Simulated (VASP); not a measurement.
# Ge: relaxation of the cell

Ge, Fd-3m (no. 227), 2 atoms in the cell. LDA; PAW potentials Ge_d (LDA set).

## Input

INCAR.step1:
```
PREC = Accurate
ENCUT = 560
EDIFF = 1E-8
ISMEAR = 0
SIGMA = 0.02
LREAL = F
LASPH = T
ALGO = Normal
NELM = 120
LWAVE = F
LCHARG = F
GGA = CA
IBRION = 2
ISIF = 3
NSW = 60
EDIFFG = -0.005
KPAR = 8
```

INCAR.step2, as INCAR.step1 but for:
```
- IBRION = 2
- EDIFFG = -0.005
+ IBRION = 1
+ EDIFFG = -0.001
```

KPOINTS:
```
k-points
0
Gamma
  10 10 10
```

POSCAR.step1:
```
Ge
1.0
    0.0000000000      2.8289100000      2.8289100000
    2.8289100000      0.0000000000      2.8289100000
    2.8289100000      2.8289100000      0.0000000000
Ge
2
Direct
    0.7500000000      0.7500000000      0.7500000000
    0.5000000000      0.5000000000      0.5000000000
```

Commands (each step's output is kept before the next begins):
```
cat potpaw_LDA.64/Ge_d/POTCAR > POTCAR
cp INCAR.step1 INCAR
cp POSCAR.step1 POSCAR
mpirun -np 8 vasp_std > vasp.out
cp CONTCAR POSCAR
cp INCAR.step2 INCAR
mpirun -np 8 vasp_std > vasp.out
```

## Result

- Volume (A^3): 44.514
- Pressure left (GPa): 0.01
- Ionic steps: 4
- SCF steps in all: 43

Ionic steps (each pass sets up its plane waves anew for its first cell):

| Pass | Step | Energy (eV) | Volume (A^3/atom) | Pressure (GPa) | SCF steps |
|---|---|---|---|---|---|
| 1 | 1 | -10.38597 | 22.6390 | -1.15 | 13 |
| 1 | 2 | -10.38831 | 22.1095 | 0.45 | 9 |
| 1 | 3 | -10.38871 | 22.2571 | -0.00 | 8 |
| 2 | 4 | -10.38869 | 22.2571 | 0.01 | 13 |

The volume after each pass is 22.2570, 22.2570 A^3/atom.

VASP 6.6.1 took 26 s on 8 cores (Intel Xeon Platinum 8488C (Sapphire Rapids)), a shared host.
